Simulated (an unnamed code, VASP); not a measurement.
# SnAs in two plane-wave programs

One calculation is typed for both programs; each brings its own data sets and cutoff. How far apart do they land? The cell is taken from a series of VASP runs on this material, whose earlier steps may have relaxed, scaled or displaced it; both programs get it as it stands.

Calculated with the unnamed code; plane waves, with VASP 6.6.1 beside it; relaxation of cell and atoms at PBE.

## 1. The starting structure

It takes space group Fm-3m (No. 225, cubic). Conventional cell: a = 5.800 Å, b = 5.800 Å, c = 5.800 Å, α = 90.00°, β = 90.00°, γ = 90.00°. Nearest to Sn lie 6 As at 2.90 Å. Nearest to As lie 6 Sn at 2.90 Å. Farther neighbours are not listed.

## 2. The unnamed code: relaxation of cell and atoms, PBE

The unnamed code runs on its default PAW (the set named soft_2) files.

The relaxed volume is the usual yardstick between codes: its relative difference is about their pressure difference at one cell divided by the bulk modulus.

Contents of input.yaml:

```yaml
crystal:
  lattice:
    - [0.0, 2.899882562, 2.899882562]
    - [2.899882562, 0.0, 2.899882562]
    - [2.899882562, 2.899882562, 0.0]
  atoms:
    - { symbol: Sn, position: [0.0, 0.0, 0.0] }
    - { symbol: As, position: [0.5, 0.5, 0.5] }
hamiltonian:
  xc: pbe
  pseudopotentials: { kind: paw }
kpoints:
  mp_grid: { grid: [6, 6, 6] }
scf:
  occupations: { method: gaussian, width: 0.03 }
relax:
  f_tol: 0.01
  max_steps: 60
  cell: { stress_tol: 0.05 }
output:
  forces: true
  stress: true
  write_density: true
  write_potential: true
  elf: true
  volumetric_format: npy
```

Started as:

```bash
dft run input.yaml --threads 4 --pin off --max-ram 9216MiB --backend cpu --events-out ev --progress --plain --runs-dir out
```

Numbers of over 12 decimals in the logs are rounded to 6 here.

The program printed:

```text
Engine: dft, aarch64-unknown-linux-gnu
Pseudopotentials: kind: paw
Pseudopotential: Sn, paw, valence charge 14, recommended cutoff 420 eV (normal), Sn.paw
Pseudopotential: As, paw, valence charge 15, recommended cutoff 420 eV (normal), As.paw
Functional definition: PBE
  parameter kappa = 0.804
  parameter beta = 0.066725
  exchange = pbe_x(kappa = kappa, mu = beta*pi^2/3)
  correlation = pbe_c(beta = beta)
Crystal: 2 atoms, lattice volume = 48.772 Å³
Basis set: ecut = 420 eV, 941 PW (Γ), exchange–correlation on 60×60×60 points (8 copies of the dense FFT grid, shifted against one another)
Bands: 19, of which v1, the nominal top of the filled ones, is band 15 counted from 1 (14 counted from 0)
Symmetry: 48 space group operations
Space group: Fm-3m (ITA 225), of the structure as read, at distance tolerance 3.7e-5 Å
k-points: 16 of 216
Non-local potential: Sn, projectors of the file, l = 0: 2, l = 1: 2, l = 2: 2, l = 3: 2
Non-local potential: As, projectors of the file, l = 0: 2, l = 1: 2, l = 2: 3, l = 3: 1
PAW form: soft (Blöchl's): semilocal exchange-correlation on the pseudo side does not see the compensation charge
PAW one-centre angular grid: Sn, 590 points (default); XC on 64 Gauss nodes
PAW one-centre angular grid: As, 590 points (default); XC on 64 Gauss nodes
Initial density: superposition of atomic densities (neutral atoms: chi_scale 0, normalization atom), corrected by the library's trained network
Initial wavefunctions: pseudopotential atomic-orbital guess
Functional: x = pbe(κ = 0.804, μ = 0.219515), c = pbe(β = 0.066725)
SCF iter   1: F=—  HF=-10880.422492 eV  |F-HF|=—  |Δ(HF+E_count)|=         —  Δρ=1.41e-3  dr2=1.55e-3  ethr=1.77e-3  ⟨swp⟩=6.2  Hψ=1484  notcnv=0
preconditioner: auto → none  [insulator: Δε(μ)=0.120 eV  Ē_g=18.231 eV  σ=0.030 eV  W_gap=0.92  n_scr=14 (ndim 8)  ℏωp=23.2 eV  f_vac=0.001  D(μ)=1.61/eV (n_scr^D=14)  ε∞_Penn≈2.6]
SCF iter   2: F=—  HF=-10880.421031 eV  |F-HF|=—  |Δ(HF+E_count)|=   1.46e-3  Δρ=3.71e-4  dr2=1.01e-4  ethr=5.34e-6  ⟨swp⟩=2.4  Hψ=626  notcnv=0  defer=2
SCF iter   3: F=—  HF=-10880.421012 eV  |F-HF|=—  |Δ(HF+E_count)|=   1.82e-5  Δρ=1.94e-4  dr2=1.45e-5  ethr=3.49e-7  ⟨swp⟩=2.0  Hψ=449  notcnv=0  defer=2
SCF iter   4: F=—  HF=-10880.421022 eV  |F-HF|=—  |Δ(HF+E_count)|=   1.00e-5  Δρ=6.23e-5  dr2=1.06e-6  ethr=5.01e-8  ⟨swp⟩=2.0  Hψ=369  notcnv=0  defer=2
iter 5 did not close the SCF: its close was put off for the readings that it lacked (scf_convergence_deferred on its scf_iter line)
SCF iter   5: F=-10880.421024 eV  HF=-10880.421024 eV  |F-HF|=5.99e-8  |Δ(HF+E_count)|=   1.50e-6  Δρ=1.41e-5  dr2=8.26e-8  ethr=3.66e-9  ⟨swp⟩=2.0  Hψ=529  notcnv=0  defer=2
SCF iter   6: F=-10880.421024 eV  HF=-10880.421024 eV  |F-HF|=4.81e-9  |Δ(HF+E_count)|=   1.14e-7  Δρ=3.11e-6  dr2=2.49e-9  ethr=2.85e-10  ⟨swp⟩=5.7  Hψ=1680  notcnv=0
SCF 1 converged in 6 iterations: F = -10880.421024 eV  dr2 = 2.49e-9
  greatest PAW one-centre occupation: 0.999 electrons in one spin orbital (limit 2), on the As atom at site 1 (counted from 0), in its partial waves of l = 2
relax step   1: F+E_penalty+E_count = -10880.42102411 eV  Δ(F+E_penalty+E_count) = +0.000e0 eV  max|allowed force component| = 2.261e-29 eV/Å  Δτ_max = 0.0000 Å  P = -0.072 GPa  Ω = 48.772 Å³  (6 SCF iters, dr2 threshold 1.00e-7 eV, accepted)
[...]
relax step   2: F+E_penalty+E_count = -10880.42105015 eV  Δ(F+E_penalty+E_count) = -2.603e-5 eV  max|allowed force component| = 1.348e-30 eV/Å  Δτ_max = 0.0000 Å  P = +0.051 GPa  Ω = 48.678 Å³  energy of the carried Pulay correction = +1.976e-5 eV  (4 SCF iters, dr2 threshold 1.29e-8 eV, accepted)
[...]
relax step   3: F+E_penalty+E_count = -10880.42104812 eV  Δ(F+E_penalty+E_count) = +2.024e-6 eV  max|allowed force component| = 1.315e-30 eV/Å  Δτ_max = 0.0000 Å  P = -0.000 GPa  Ω = 48.717 Å³  energy of the carried Pulay correction = +1.159e-5 eV  (4 SCF iters, dr2 threshold 6.46e-9 eV, accepted)
[...]
relax step   4: F+E_penalty+E_count = -10880.42101524 eV  Δ(F+E_penalty+E_count) = +3.289e-5 eV  max|allowed force component| = 9.532e-31 eV/Å  Δτ_max = 0.0000 Å  P = +0.000 GPa  Ω = 48.717 Å³  stress off target by 2.10e-4 GPa  SCF on the basis re-selected at this cell (its energy is not comparable with the rows above)  (4 SCF iters)
basis re-selected at this cell: Δ(F+E_penalty+E_count) = +3.289e-5 eV, ΔP = +0.000 GPa vs the last step (what re-selecting the basis moved, of the pressure what is left beyond the Pulay correction that the steps carried, after the strain that the cell walked since its last selection, with what the two solves' SCF thresholds leave and, on support functions, any second-order correction that the steps lacked; it is no m [...]
SCF converged after 4 iterations
Free energy (F): -10880.421015 eV
Harris-Foulkes:  -10880.421015 eV  (|F-HF|=3.64e-12)
Internal energy: -10880.420293 eV  (E = F + TS)
E sigma→0 (E₀):  -10880.420654 eV
Entropy (-TS):   -0.000723 eV (-0.361 meV/atom)
Fermi energy:    10.228201 eV
--- Per-component energies (eV) ---
  E_band       = -313.634334
  E_kinetic    = 288.851425
  E_local      = -2534.237792  (includes V_loc(G=0)·N_el)
  E_nonlocal   = -702.933316
  E_hartree    = 1466.408903
  E_xc         = -461.588511
  E_vxc        = -175.055867  (∫ρ·V_xc dr)
  E_paw        = -5971.446851  (= ΣΔE_a)
  E_vpaw       = -123.076698  (= ΣTr[D̂ρ^β])
  E_aug_tail   = 0.000008  (compensation charges beyond the density's cutoff)
  E_ewald      = -2965.474159
  E_smearing   = -0.000723  (= −TS)
  E_closure    = 0.000000  (closes the sum)
  Σ components = -10880.421015   (vs F -10880.421015, Δ=0.00e0)
--- Forces (eV/Å), atoms counted from 1 ---
  atom   1  Sn    -0.00000000     0.00000000     0.00000000
  atom   2  As     0.00000000     0.00000000     0.00000000
  max |Σ_I F_I| component: 8.22e-31 eV/Å
--- Stress (GPa, compression-positive) ---
        0.000210      -0.000000      -0.000000
       -0.000000       0.000210      -0.000000
       -0.000000      -0.000000       0.000210
  P = ⅓ Tr σ = 0.0002 GPa (0.002 kbar)
--- Band table (eV; the first three rows and the last of 16) ---
  k-point 0: bands = [... 11 lower, 7.5718, 9.4404, 9.4404, 9.4404, 15.8145, 15.8145, 15.8145, 16.5386]
  k-point 1: bands = [... 11 lower, 5.8371, 9.4841, 9.4841, 10.5703, 14.3714, 14.3714, 14.5099, 16.6031]
  k-point 2: bands = [... 11 lower, 3.5169, 9.6828, 9.6828, 11.2351, 12.6526, 12.6526, 13.2089, 17.9598]
  k-point 15: bands = [... 11 lower, 3.8094, 5.3765, 6.5107, 9.8046, 14.3088, 14.9589, 17.9175, 18.3047]
--- Relaxed structure (3 steps of the walk, 3 accepted, 1 SCFs on fresh bases) ---
  F+E_penalty+E_count = -10880.42101524 eV   max|allowed force component| = 9.532e-31 eV/Å   (the final SCF, on the basis selected at the relaxed cell)
  cell:  # Å, volume = 48.7169 Å³
    - [0, 2.898788, 2.898788]
    - [2.898788, 0, 2.898788]
    - [2.898788, 2.898788, 0]
  atoms:
    - { symbol: Sn, position: [0, 0, 0] }
    - { symbol: As, position: [0.5, 0.5, 0.5] }
```

The job ended after 1.6 s (4 threads of Arm Neoverse V2, shared host; peak memory 0.34 GiB; 4.1 s of CPU time).

## 3. VASP: relaxation of cell and atoms, PBE

The same cell, functional, mesh and smearing now go to VASP, with its own data sets and cutoff.

Lines of VASP's logs that name or quote its potential files are left out.

Contents of INCAR:

```
SYSTEM = SnAs
PREC = Accurate
ENCUT = 450
EDIFF = 1E-06
NELM = 100
ISMEAR = 0
SIGMA = 0.03
LREAL = .FALSE.
ALGO = Normal
GGA = PE
LORBIT = 11
LWAVE = .FALSE.
LCHARG = .FALSE.
KPAR = 2
IBRION = 2
NSW = 50
ISIF = 3
EDIFFG = -0.01
```

Contents of POSCAR:

```
SnAs
1.0
    0.0000000000      2.8998825620      2.8998825620
    2.8998825620      0.0000000000      2.8998825620
    2.8998825620      2.8998825620      0.0000000000
Sn As
1 1
Direct
    0.0000000000      0.0000000000      0.0000000000
    0.5000000000      0.5000000000      0.5000000000
```

Contents of KPOINTS:

```
Automatic mesh
0
Gamma
6 6 6
0 0 0
```

Potentials, in the order of the species: Sn_d and As (PBE family, release 64).

Started as:

```bash
mpirun -np 2 vasp_std
```

The program printed:

```text
[banner, memory and clock lines left out]
running    2 mpi-ranks, on    1 nodes
 distrk:  each k-point on    1 cores,    2 groups
 distr:  one band on    1 cores,    1 groups

 POSCAR found type information on POSCAR SnAs
 POSCAR found :  2 types and       2 ions
 LDA part: xc-table for (Slater+PW92), standard interpolation
 POSCAR, INCAR and KPOINTS ok, starting setup
 FFT: planning ... GRIDC
 FFT: planning ... GRID_SOFT
 FFT: planning ... GRID
 WAVECAR not read
 entering main loop
       N       E                     dE             d eps       ncg     rms          rms(c)
DAV:   1     0.112577249497E+03    0.11258E+03   -0.87603E+03   416   0.157E+03
DAV:   2     0.224346517871E-02   -0.11258E+03   -0.11013E+03   436   0.375E+02
DAV:   3    -0.849055703351E+01   -0.84928E+01   -0.83764E+01   531   0.950E+01
DAV:   4    -0.867941311174E+01   -0.18886E+00   -0.18880E+00   464   0.157E+01
DAV:   5    -0.868550834683E+01   -0.60952E-02   -0.60949E-02   601   0.266E+00    0.251E+00
DAV:   6    -0.859346666337E+01    0.92042E-01   -0.21407E-01   567   0.488E+00    0.147E+00
DAV:   7    -0.858999934515E+01    0.34673E-02   -0.54074E-02   545   0.180E+00    0.501E-01
DAV:   8    -0.859072330616E+01   -0.72396E-03   -0.47361E-03   506   0.835E-01    0.637E-02
DAV:   9    -0.859081832530E+01   -0.95019E-04   -0.41544E-04   537   0.273E-01    0.561E-02
DAV:  10    -0.859082060074E+01   -0.22754E-05   -0.29154E-05   486   0.468E-02    0.309E-02
DAV:  11    -0.859082071221E+01   -0.11147E-06   -0.15925E-05   514   0.413E-02    0.668E-03
DAV:  12    -0.859082013343E+01    0.57878E-06   -0.21390E-06   428   0.145E-02
   1 F= -.85908201E+01 E0= -.85904588E+01  d E =-.859082E+01
 curvature:   0.00 expect dE= 0.000E+00 dE for cont linesearch  0.000E+00
 trial: gam= 0.00000 g(F)=  0.225E-61 g(S)=  0.764E-05 ort = 0.000E+00 (trialstep = 0.100E+01)
 search vector abs. value=  0.764E-05
 reached required accuracy - stopping structural energy minimisation
```

OUTCAR, selected parts (step 3):

```text
ion  position               nearest neighbor table
   1  0.000  0.000  0.000-   2 2.90   2 2.90   2 2.90   2 2.90   2 2.90   2 2.90
   2  0.500  0.500  0.500-   1 2.90   1 2.90   1 2.90   1 2.90   1 2.90   1 2.90

  LATTYP: Found a face centered cubic cell.
 ALAT       =     5.7997651240

 Subroutine GETGRP returns: Found 48 space group operations
 (whereof 48 operations were pure point group operations)

The static configuration has the point symmetry O_h .

 Found     16 irreducible k-points:

   k-points           NKPTS =     16   k-points in BZ     NKDIM =     16   number of bands    NBANDS=     13

   dimension x,y,z NGX =    28 NGY =   28 NGZ =   28
   dimension x,y,z NGXF=    56 NGYF=   56 NGZF=   56

   ENCUT  =  450.0 eV  33.07 Ry    5.75 a.u.   7.09  7.09  7.09*2*pi/ulx,y,z

   NELECT =      19.0000    total number of electrons

 k-points in reciprocal lattice and weights: Automatic mesh
   0.00000000  0.00000000  0.00000000       0.005
   0.16666667  0.00000000  0.00000000       0.037
   0.33333333  0.00000000  0.00000000       0.037
   0.50000000  0.00000000  0.00000000       0.019
   0.16666667  0.16666667  0.00000000       0.028
   0.33333333  0.16666667  0.00000000       0.111
   0.50000000  0.16666667  0.00000000       0.111
  -0.33333333  0.16666667  0.00000000       0.111
  -0.16666667  0.16666667  0.00000000       0.056
[...]
-0.33333333  0.33333333  0.16666667       0.111
  -0.33333333  0.50000000  0.16666667       0.056

 average (electrostatic) potential at core
       1-100.5793       2 -48.0663

 E-fermi :   6.3328

 k-point     1 :       0.0000    0.0000    0.0000
  band No.  band energies     occupation
    ...
      6      -6.2816      2.00000
      7       3.6750      2.00000
      8       5.5481      2.00000
      9       5.5481      2.00000
     10       5.5481      2.00000
     11      11.9125      0.00000
     12      11.9125      0.00000
     13      11.9125      0.00000

 k-point     2 :       0.1667    0.0000    0.0000
  band No.  band energies     occupation
    ...
      5     -14.9360      2.00000
      6      -5.9676      2.00000
      7       1.9435      2.00000
      8       5.5918      2.00000
      9       5.5918      2.00000
     10       6.6748      0.00000
     11      10.4701      0.00000
     12      10.4701      0.00000
     13      10.6092      0.00000

 k-point     3 :       0.3333    0.0000    0.0000
  band No.  band energies     occupation
    ...
      5     -14.9261      2.00000
      6      -5.0996      2.00000
      7      -0.3751      2.00000
      8       5.7906      2.00000
      9       5.7906      2.00000
     10       7.3388      0.00000
     11       8.7536      0.00000
     12       8.7536      0.00000
     13       9.3085      0.00000

  Total       -0.0102736     -0.0102736     -0.0102736     -0.0000000     -0.0000000      0.0000000
  in kB       -0.3374922     -0.3374922     -0.3374922     -0.0000000     -0.0000000      0.0000000
  external PRESSURE =      -0.3374922 kB  Pullay stress =       0.0000000 kB

  energy-cutoff  :      450.00
  volume of cell :       48.77
      direct lattice vectors                 reciprocal lattice vectors
     0.000000000  2.899882562  2.899882562    -0.172420775  0.172420775  0.172420775
     2.899882562  0.000000000  2.899882562     0.172420775 -0.172420775  0.172420775
     2.899882562  2.899882562  0.000000000     0.172420775  0.172420775 -0.172420775

 POSITION                                       TOTAL-FORCE (eV/Angst)
 -----------------------------------------------------------------------------------
      0.00000      0.00000      0.00000         0.000000     -0.000000      0.000000
      2.89988      2.89988      2.89988        -0.000000      0.000000     -0.000000
 -----------------------------------------------------------------------------------
    total drift:                               -0.000000      0.000000      0.000000

  FREE ENERGIE OF THE ION-ELECTRON SYSTEM (eV)
  ---------------------------------------------------
  free  energy   TOTEN  =        -8.5908201334 eV

  energy  without entropy=       -8.5900973937  energy(sigma->0) =       -8.59045876

 reached required accuracy - stopping structural energy minimisation

 total charge
# of ion       s       p       d       tot
------------------------------------------
    1        1.235   0.904  10.006  12.145
    2        1.260   1.431   0.030   2.721
--------------------------------------------------
tot          2.495   2.335  10.037  14.866

[... 3 further parts left out ...]
```

CONTCAR:

```
SnAs
   1.00000000000000
     0.0000000000000000    2.8998825620000002    2.8998825620000002
     2.8998825620000002    0.0000000000000000    2.8998825620000002
     2.8998825620000002    2.8998825620000002    0.0000000000000000
  Sn              As
     1     1
Direct
     0.0000000000000000    0.0000000000000000    0.0000000000000000
     0.5000000000000000    0.5000000000000000    0.5000000000000000
```

## 4. Differences

Known differences besides the potentials themselves: both relaxations stop at a tolerance, which leaves soft axes loose, and VASP keeps its plane-wave basis; the data sets hold 29 valence electrons in the unnamed code (default PAW (the set named soft_2) files) and 19 in VASP; the cutoff is 420 eV in the unnamed code and 450 eV in VASP; VASP leaves aspherical gradient terms in its spheres out (LASPH is not set), the unnamed code keeps them; the unnamed code adds a Pulay correction to the stress that steers its cell, VASP none. Total energies have different zeros and are not compared.

The two programs side by side:

```tsv
quantity	unnamed code	VASP	difference
volume (Å³)	48.72	48.77	-0.11 %
edge a after relaxation, in the typed setting (Å)	4.099	4.101	-0.04 %
```

The walks stopped with 0.00 GPa left in the unnamed code and -0.03 GPa in VASP; each walk ends within a tolerance, so the volume difference is uncertain by about these residues over the bulk modulus, most in soft cells.

## 5. Summary of results

- difference in volume (relaxation of cell and atoms, PBE): -0.11 %

In words: The difference in volume is -0.11 % (relaxation of cell and atoms, PBE), within the 1.2 % picked in this series as the mark of a large difference, as far as the stopping tolerances let one tell. Such differences can come from data sets, numerical settings and the points named under the comparisons, not from the functional's error against experiment.

[Lines on the potential files, build, host, timing and source positions are cut from VASP's logs without a mark.]

[Logs are printed without paths, hosts, clocks, repeated set-up lines and the standing remarks that a program may print on its own settings, such as how far it seeks lower states.]

[Hosts, paths, dates, database ids (printed as entryN), source tags and the programs' standing remarks are cut or masked in the printed files.]
